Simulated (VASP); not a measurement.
# Sn2Pt (Fm-3m) in VASP: notebook

Runs on Sn2Pt. Level: PBEsol. Tasks: single point.

Everything below comes from runs of VASP 6.6.1. Logs are shortened: lines on timing, memory, paths and dates and some standing lists are left out, and cuts for length are marked.

## Step 1: The cell of the first run

The structure is cubic, space group Fm-3m (No. 225). The conventional cell has a = 6.425 Å, b = 6.425 Å, c = 6.425 Å, α = 90.00°, β = 90.00°, γ = 90.00°. Sn (site symmetry -43m) has 4 Pt at 2.78 Å and 6 Sn at 3.21 Å within 3.7 Å. Pt (site symmetry m-3m) has 8 Sn at 2.78 Å within 3.7 Å.

## Step 2: Single point, PBEsol

INCAR

```
SYSTEM = Sn2Pt
PREC = Accurate
ENCUT = 500
EDIFF = 1E-6
ISMEAR = 1
SIGMA = 0.2
LREAL = .FALSE.
LASPH = .TRUE.
NELM = 120
ALGO = Normal
ISIF = 2
LWAVE = .FALSE.
LCHARG = .TRUE.
GGA = PS
LELF = .TRUE.
LVHAR = .TRUE.
NBANDS = 26
GGA_COMPAT = .FALSE.
```

KPOINTS

```
regular mesh
0
G
  8 8 8
  0 0 0
```

POSCAR

```
Sn2Pt
1.0
    0.0000000000      3.2125000000      3.2125000000
    3.2125000000      0.0000000000      3.2125000000
    3.2125000000      3.2125000000      0.0000000000
Sn Pt
2 1
Direct
    0.2500000000      0.2500000000      0.2500000000
    0.7500000000      0.7500000000      0.7500000000
    0.0000000000      0.0000000000      0.0000000000
```

Potentials or basis: VASP PAW PBE potentials, release 64 (Sn_d, Pt).

On the command line:

```bash
$ cat potpaw_PBE.64/Sn_d/POTCAR potpaw_PBE.64/Pt/POTCAR > POTCAR
$ mpirun -np 1 vasp_std > vasp.out
```

OUTCAR:

```text
SYSTEM = Sn2Pt
   PREC = Accurate
   ENCUT = 500
   EDIFF = 1E-6
   ISMEAR = 1
   LREAL = .FALSE.
   LASPH = .TRUE.
   NELM = 120
   ISIF = 2
   GGA = PS

 ion  position               nearest neighbor table
   1  0.250  0.250  0.250-   3 2.78   3 2.78   3 2.78   3 2.78   2 3.21   2 3.21   2 3.21   2 3.21
                             2 3.21   2 3.21
   2  0.750  0.750  0.750-   3 2.78   3 2.78   3 2.78   3 2.78   1 3.21   1 3.21   1 3.21   1 3.21
                             1 3.21   1 3.21
   3  0.000  0.000  0.000-   2 2.78   2 2.78   2 2.78   1 2.78   1 2.78   1 2.78   2 2.78   1 2.78

  LATTYP: Found a face centered cubic cell.
 ALAT       =     6.4250000000

  Lattice vectors:

 A1 = (   0.0000000000,   3.2125000000,   3.2125000000)
 A2 = (   3.2125000000,   0.0000000000,   3.2125000000)
 A3 = (   3.2125000000,   3.2125000000,   0.0000000000)

Analysis of symmetry for initial positions (statically):
=====================================================================
 Subroutine PRICEL returns:
 Original cell was already a primitive cell.

 Routine SETGRP: Setting up the symmetry group for a
 face centered cubic supercell.

 Subroutine GETGRP returns: Found 48 space group operations
 (whereof 48 operations were pure point group operations)
 out of a pool of 48 trial point group operations.

The static configuration has the point symmetry O_h .

Analysis of symmetry for dynamics (positions and initial velocities):
=====================================================================
 Subroutine PRICEL returns:
 Original cell was already a primitive cell.

 Routine SETGRP: Setting up the symmetry group for a
 face centered cubic supercell.

 Subroutine GETGRP returns: Found 48 space group operations
 (whereof 48 operations were pure point group operations)
 out of a pool of 48 trial point group operations.

The dynamic configuration has the point symmetry O_h .

 Subroutine INISYM returns: Found 48 space group operations
 (whereof 48 operations are pure point group operations),
 and found     1 'primitive' translations

----------------------------------------------------------------------------------------

                                     Primitive cell

  volume of cell :      66.3070

  direct lattice vectors                    reciprocal lattice vectors
     0.000000000  3.212500000  3.212500000    -0.155642023  0.155642023  0.155642023
     3.212500000  0.000000000  3.212500000     0.155642023 -0.155642023  0.155642023
     3.212500000  3.212500000  0.000000000     0.155642023  0.155642023 -0.155642023

  length of vectors
     4.543161069  4.543161069  4.543161069     0.269579892  0.269579892  0.269579892

  position of ions in fractional coordinates (direct lattice)
     0.250000000  0.250000000  0.250000000
     0.750000000  0.750000000  0.750000000
     0.000000000  0.000000000  0.000000000

  ion indices of the primitive-cell ions
   primitive index   ion index
                 1           1
                 2           2
                 3           3

----------------------------------------------------------------------------------------

 KPOINTS: regular mesh

Automatic generation of k-mesh.
 Grid dimensions read from file:
 generate k-points for:    8    8    8

 Generating k-lattice:

  Cartesian coordinates                     Fractional coordinates (reciprocal lattice)
    -0.019455253  0.019455253  0.019455253     0.125000000  0.000000000  0.000000000
     0.019455253 -0.019455253  0.019455253     0.000000000  0.125000000  0.000000000
     0.019455253  0.019455253 -0.019455253     0.000000000  0.000000000  0.125000000

  Length of vectors
     0.033697487  0.033697487  0.033697487

  Shift w.r.t. Gamma in fractional coordinates (k-lattice)
     0.000000000  0.000000000  0.000000000

 Subroutine IBZKPT returns following result:
 ===========================================

 Found     29 irreducible k-points:

 Following reciprocal coordinates:
            Coordinates               Weight
  0.000000  0.000000  0.000000      1.000000
  0.125000  0.000000  0.000000      8.000000
  0.250000  0.000000  0.000000      8.000000
  0.375000  0.000000  0.000000      8.000000
  0.500000  0.000000  0.000000      4.000000
  0.125000  0.125000  0.000000      6.000000
[... 16 lines left out ...]
  0.500000  0.250000  0.125000     48.000000
 -0.375000  0.250000  0.125000     24.000000
 [... further k-points ...]
   k-points           NKPTS =     29   k-points in BZ     NKDIM =     29   number of bands    NBANDS=     26
   number of dos      NEDOS =    301   number of ions     NIONS =      3
   total plane-waves  NPLWV =  46656
   dimension x,y,z NGX =    36 NGY =   36 NGZ =   36
   dimension x,y,z NGXF=    72 NGYF=   72 NGZF=   72
   ions per type =               2   1
   NGX,Y,Z   is equivalent  to a cutoff of  13.17, 13.17, 13.17 a.u.
   NGXF,Y,Z  is equivalent  to a cutoff of  26.35, 26.35, 26.35 a.u.
 SYSTEM =  Sn2Pt
   PREC   = accura    normal or accurate (medium, high low for compatibility)
   ISTART =      0    job   : 0-new  1-cont  2-samecut
   ICHARG =      2    charge: 1-file 2-atom 10-const
   ISPIN  =      1    spin polarized calculation?
   LNONCOLLINEAR =      F non collinear calculations
   LSORBIT =      F    spin-orbit coupling
   LASPH  =      T    aspherical Exc in radial PAW
   ENCUT  =  500.0 eV  36.75 Ry    6.06 a.u.   8.28  8.28  8.28*2*pi/ulx,y,z
   NELM   =    120;   NELMIN=  2; NELMDL= -5     # of ELM steps
   EDIFF  = 0.1E-05   stopping-criterion for ELM
   LREAL  =      F    real-space projection
   EDIFFG = 0.1E-04   stopping-criterion for IOM
   NSW    =      0    number of steps for IOM
   IBRION =     -1    ionic relax: 0-MD 1-quasi-New 2-CG
   NFREE  =      0    steps in history (QN), initial steepest desc. (CG)
   ISIF   =      2    stress and relaxation
   ISYM   =      2    0-nonsym 1-usesym 2-fastsym
   POTIM  = 0.5000    time-step for ionic-motion
   TEBEG  =    0.0;   TEEND  =   0.0 temperature during run
   PSTRESS=    0.0 pullay stress
   NELECT =      38.0000    total number of electrons
   NUPDOWN=      -1.0000    fix difference up-down
   EMIN   =  10.00;   EMAX   =-10.00  energy-range for DOS
   EFERMI =   0.00;   METHOD = LEGACY
   ISMEAR =     1;   SIGMA  =   0.20  broadening in eV -4-tet -1-fermi 0-gaus
   EFERMI_NEDOS =   21; number of points for ismear=-14 and -15
   IALGO  =     38    algorithm
   IMIX   =      4    mixing-type and parameters
     AMIX     =   0.40;   BMIX     =  1.00
     AMIX_MAG =   1.60;   BMIX_MAG =  1.00
  volume/ion in A,a.u.               =      22.10       149.15
  Fermi-wavevector in a.u.,A,eV,Ry     =   1.359825  2.569696 25.158845  1.849123
  Thomas-Fermi vector in A             =   2.486539
   LORBIT       =      0    0 simple, 1 ext, 2 COOP (PROOUT), +10 PAW based schemes
   GGA     = PS    functional components
   LHFCALC =     F    Hartree Fock is set to
   AEXX    =    0.0000 exact exchange contribution
   IVDW    =     0    specifies the selected vdW correction
   LEPSILON=     F    determine dielectric tensor
   LRPA    =     F    only Hartree local field effects (RPA)
 non-spin polarized calculation
 Methfessel and Paxton  Order N= 1 SIGMA  =   0.20
  energy-cutoff  :      500.00
  volume of cell :       66.31
 maximum number of plane-waves:      1705
 NGX is ok and might be reduce to    36
   NGX = 17   NGY = 17   NGZ = 17

 number of electron      38.0000013 magnetization

 Free energy of the ion-electron system (eV)
  ---------------------------------------------------
  ext. energy  EPLUGINS =         0.00000000
  ---------------------------------------------------
  free energy    TOTEN  =       -16.88491822 eV

  energy without entropy =      -16.88681032  energy(sigma->0) =      -16.88554892

 E-fermi :   9.5813     XC(G=0): -11.2656

 val. band max:        9.2238020028   @ k =   0.5000   0.3750   0.0000
 cond. band min:       9.6097389283   @ k =   0.3750   0.0000   0.0000
 fundamental gap:      0.3859369255
 Fermi energy:         9.5813145063

 k-point     1 :       0.0000    0.0000    0.0000
  band No.  band energies     occupation
      1     -12.3847      2.00000
      2     -12.3847      2.00000
      3     -12.2820      2.00000
      4     -12.2820      2.00000
      5     -12.2820      2.00000
      6     -12.1351      2.00000
[... 18 lines left out ...]
     25      13.4332     -0.00000
     26      13.4332     -0.00000

 k-point     2 :       0.1250    0.0000    0.0000
  band No.  band energies     occupation
      1     -12.3709      2.00000
      2     -12.3709      2.00000
      3     -12.2797      2.00000
      4     -12.2761      2.00000
      5     -12.2761      2.00000
      6     -12.1403      2.00000
[... 18 lines left out ...]
     25      13.9141      0.00000
     26      13.9141      0.00000

 k-point     3 :       0.2500    0.0000    0.0000
  band No.  band energies     occupation
      1     -12.3317      2.00000
      2     -12.3317      2.00000
      3     -12.2697      2.00000
      4     -12.2595      2.00000
      5     -12.2595      2.00000
      6     -12.1552      2.00000
[... 18 lines left out ...]
     25      15.1378      0.00000
     26      15.1378      0.00000

 k-point     4 :       0.3750    0.0000    0.0000
  band No.  band energies     occupation
      1     -12.2730      2.00000
      2     -12.2730      2.00000
      3     -12.2482      2.00000
      4     -12.2349      2.00000
      5     -12.2349      2.00000
      6     -12.1781      2.00000
[... 18 lines left out ...]
     25      16.5629      0.00000
     26      16.5629      0.00000

 k-point     5 :       0.5000    0.0000    0.0000
  band No.  band energies     occupation
      1     -12.2256      2.00000
      2     -12.2099      2.00000
      3     -12.2099      2.00000
      4     -12.2082      2.00000
      5     -12.2082      2.00000
      6     -12.2045      2.00000
[... 18 lines left out ...]
     25      17.4565      0.00000
     26      17.4917      0.00000

 k-point     6 :       0.1250    0.1250    0.0000
  band No.  band energies     occupation
      1     -12.3820      2.00000
      2     -12.3520      2.00000
      3     -12.2866      2.00000
      4     -12.2709      2.00000
      5     -12.2709      2.00000
      6     -12.1445      2.00000
[... 427 lines left out ...]
 k-point    21 :       0.5000    0.5000    0.0000
  band No.  band energies     occupation
      1     -12.3661      2.00000
      2     -12.3133      2.00000
      3     -12.2640      2.00000
      4     -12.2054      2.00000
      5     -12.2054      2.00000
      6     -12.1994      2.00000
[... 18 lines left out ...]
     25      18.2758      0.00000
     26      19.3976      0.00000

 k-point    22 :       0.3750    0.2500    0.1250
  band No.  band energies     occupation
      1     -12.3532      2.00000
      2     -12.2849      2.00000
      3     -12.2600      2.00000
      4     -12.2448      2.00000
      5     -12.2325      2.00000
      6     -12.1806      2.00000
[... 18 lines left out ...]
     25      15.9356      0.00000
     26      17.9172      0.00000

 k-point    23 :       0.5000    0.2500    0.1250
  band No.  band energies     occupation
      1     -12.3208      2.00000
      2     -12.2707      2.00000
      3     -12.2268      2.00000
      4     -12.2136      2.00000
      5     -12.2107      2.00000
      6     -12.2043      2.00000
[... 18 lines left out ...]
     25      16.9066      0.00000
     26      17.8692      0.00000

 k-point    24 :      -0.3750    0.2500    0.1250
  band No.  band energies     occupation
      1     -12.2724      2.00000
      2     -12.2722      2.00000
      3     -12.2497      2.00000
      4     -12.2363      2.00000
      5     -12.2075      2.00000
      6     -12.2020      2.00000
[... 18 lines left out ...]
     25      15.8809      0.00000
     26      18.3671      0.00000

 [... further k-points ...]

------------------------ aborting loop because EDIFF is reached ----------------------------------------

  FORCE on cell =-STRESS in cart. coord.  units (eV):
  Direction    XX          YY          ZZ          XY          YZ          ZX
  --------------------------------------------------------------------------------------
  -------------------------------------------------------------------------------------
  Total        0.5957558      0.5957558      0.5957558      0.0000000      0.0000000      0.0000000
  in kB       14.3952574     14.3952574     14.3952574      0.0000000      0.0000000      0.0000000
  external PRESSURE =      14.3952574 kB  Pullay stress =       0.0000000 kB

 VOLUME and BASIS-vectors are now :
 -----------------------------------------------------------------------------
  energy-cutoff  :      500.00
  volume of cell :       66.31
      direct lattice vectors                 reciprocal lattice vectors
     0.000000000  3.212500000  3.212500000    -0.155642023  0.155642023  0.155642023
     3.212500000  0.000000000  3.212500000     0.155642023 -0.155642023  0.155642023
     3.212500000  3.212500000  0.000000000     0.155642023  0.155642023 -0.155642023

 POSITION                                       TOTAL-FORCE (eV/Angst)
 -----------------------------------------------------------------------------------
      1.60625      1.60625      1.60625        -0.000000     -0.000000     -0.000000
      4.81875      4.81875      4.81875         0.000000      0.000000      0.000000
      0.00000      0.00000      0.00000         0.000000     -0.000000     -0.000000
 -----------------------------------------------------------------------------------
    total drift:                                0.000000      0.000000      0.000000

  FREE ENERGIE OF THE ION-ELECTRON SYSTEM (eV)
  ---------------------------------------------------
  free  energy   TOTEN  =       -16.8849182166 eV

  energy  without entropy=      -16.8868103237  energy(sigma->0) =      -16.88554892
```

It took 2.2 min on 1 thread of AMD EPYC 7R43 (Zen 3), shared host; peak memory 0.19 GiB.

What came out:

```
Free energy            : -16.8849 eV
Pressure               : 1.4 GPa
Band gap on the k mesh : zero (band 19 reaches 11.87 eV, above the bottom of band 20 at 8.36 eV)
```

Caveat: the PAW data sets were made with another functional, which shifts forces and pressure a little; spin-orbit coupling is left out, which moves the levels of the heavy elements.

## Step 3: Single point, PBEsol

INCAR

```
PREC = Accurate
ENCUT = 500
EDIFF = 1E-6
ISMEAR = 1
SIGMA = 0.2
LREAL = False
LASPH = True
NELM = 120
ALGO = Normal
ISIF = 2
LWAVE = False
LCHARG = False
GGA = PS
NBANDS = 26
GGA_COMPAT = False
```

KPOINTS

```
regular mesh
0
Gamma
  8 8 8
```

POSCAR is that of step 2.

Potentials or basis: VASP PAW PBE potentials, release 64 (Sn_d, Pt).

On the command line:

```bash
$ cat potpaw_PBE.64/Sn_d/POTCAR potpaw_PBE.64/Pt/POTCAR > POTCAR
$ mpirun -np 1 vasp_std > vasp.out
```

OUTCAR:

```text
PREC = Accurate
   ENCUT = 500
   EDIFF = 1E-6
   ISMEAR = 1
   LREAL = False
   LASPH = True
   NELM = 120
   ISIF = 2
   GGA = PS

 ion  position               nearest neighbor table
   1  0.250  0.250  0.250-   3 2.78   3 2.78   3 2.78   3 2.78   2 3.21   2 3.21   2 3.21   2 3.21
                             2 3.21   2 3.21
   2  0.750  0.750  0.750-   3 2.78   3 2.78   3 2.78   3 2.78   1 3.21   1 3.21   1 3.21   1 3.21
                             1 3.21   1 3.21
   3  0.000  0.000  0.000-   2 2.78   2 2.78   2 2.78   1 2.78   1 2.78   1 2.78   2 2.78   1 2.78

  LATTYP: Found a face centered cubic cell.
 ALAT       =     6.4250000000

  Lattice vectors:

 A1 = (   0.0000000000,   3.2125000000,   3.2125000000)
 A2 = (   3.2125000000,   0.0000000000,   3.2125000000)
 A3 = (   3.2125000000,   3.2125000000,   0.0000000000)

Analysis of symmetry for initial positions (statically):
=====================================================================
 Subroutine PRICEL returns:
 Original cell was already a primitive cell.

 Routine SETGRP: Setting up the symmetry group for a
 face centered cubic supercell.

[... 168 lines left out ...]

 E-fermi :   9.5813     XC(G=0): -11.2656

 val. band max:        9.2238020028   @ k =   0.5000   0.3750   0.0000
 cond. band min:       9.6097389283   @ k =   0.3750   0.0000   0.0000
 fundamental gap:      0.3859369255
 Fermi energy:         9.5813145063

 k-point     1 :       0.0000    0.0000    0.0000
  band No.  band energies     occupation
      1     -12.3847      2.00000
      2     -12.3847      2.00000
      3     -12.2820      2.00000
      4     -12.2820      2.00000
      5     -12.2820      2.00000
      6     -12.1351      2.00000
[... 685 lines left out ...]
     25      15.8809      0.00000
     26      18.3671      0.00000

 [... further k-points ...]

------------------------ aborting loop because EDIFF is reached ----------------------------------------

  FORCE on cell =-STRESS in cart. coord.  units (eV):
  Direction    XX          YY          ZZ          XY          YZ          ZX
  --------------------------------------------------------------------------------------
  -------------------------------------------------------------------------------------
  Total        0.5957558      0.5957558      0.5957558      0.0000000      0.0000000      0.0000000
  in kB       14.3952574     14.3952574     14.3952574      0.0000000      0.0000000      0.0000000
  external PRESSURE =      14.3952574 kB  Pullay stress =       0.0000000 kB

 VOLUME and BASIS-vectors are now :
 -----------------------------------------------------------------------------
  energy-cutoff  :      500.00
  volume of cell :       66.31
      direct lattice vectors                 reciprocal lattice vectors
     0.000000000  3.212500000  3.212500000    -0.155642023  0.155642023  0.155642023
     3.212500000  0.000000000  3.212500000     0.155642023 -0.155642023  0.155642023
     3.212500000  3.212500000  0.000000000     0.155642023  0.155642023 -0.155642023

 POSITION                                       TOTAL-FORCE (eV/Angst)
 -----------------------------------------------------------------------------------
      1.60625      1.60625      1.60625        -0.000000     -0.000000     -0.000000
      4.81875      4.81875      4.81875         0.000000      0.000000      0.000000
      0.00000      0.00000      0.00000         0.000000     -0.000000     -0.000000
 -----------------------------------------------------------------------------------
    total drift:                                0.000000      0.000000      0.000000

  FREE ENERGIE OF THE ION-ELECTRON SYSTEM (eV)
  ---------------------------------------------------
  free  energy   TOTEN  =       -16.8849182166 eV

  energy  without entropy=      -16.8868103237  energy(sigma->0) =      -16.88554892
```

stdout:

```text
POSCAR found type information on POSCAR SnPt
 POSCAR found :  2 types and       3 ions
 scaLAPACK will be used
 -----------------------------------------------------------------------------
|                                                                             |
|                                                                             |
|     You enforced a specific xc type in the INCAR file but a different       |
|     I HOPE YOU KNOW WHAT YOU ARE DOING!                                     |
|                                                                             |
 -----------------------------------------------------------------------------

 LDA part: xc-table for (Slater+PW92), standard interpolation
 POSCAR, INCAR and KPOINTS ok, starting setup
 FFT: planning ... GRIDC
 FFT: planning ... GRID_SOFT
 FFT: planning ... GRID
 WAVECAR not read
 entering main loop
```

Wall time 1.8 min (1 thread of AMD EPYC 7R43 (Zen 3), shared host); peak memory 0.19 GiB.

What came out:

```
Free energy            : -16.8849 eV
Pressure               : 1.4 GPa
Band gap on the k mesh : zero (band 19 reaches 11.87 eV, above the bottom of band 20 at 8.36 eV)
```

Caveat: the PAW data sets were made with another functional, which shifts forces and pressure a little; spin-orbit coupling is left out, which moves the levels of the heavy elements.
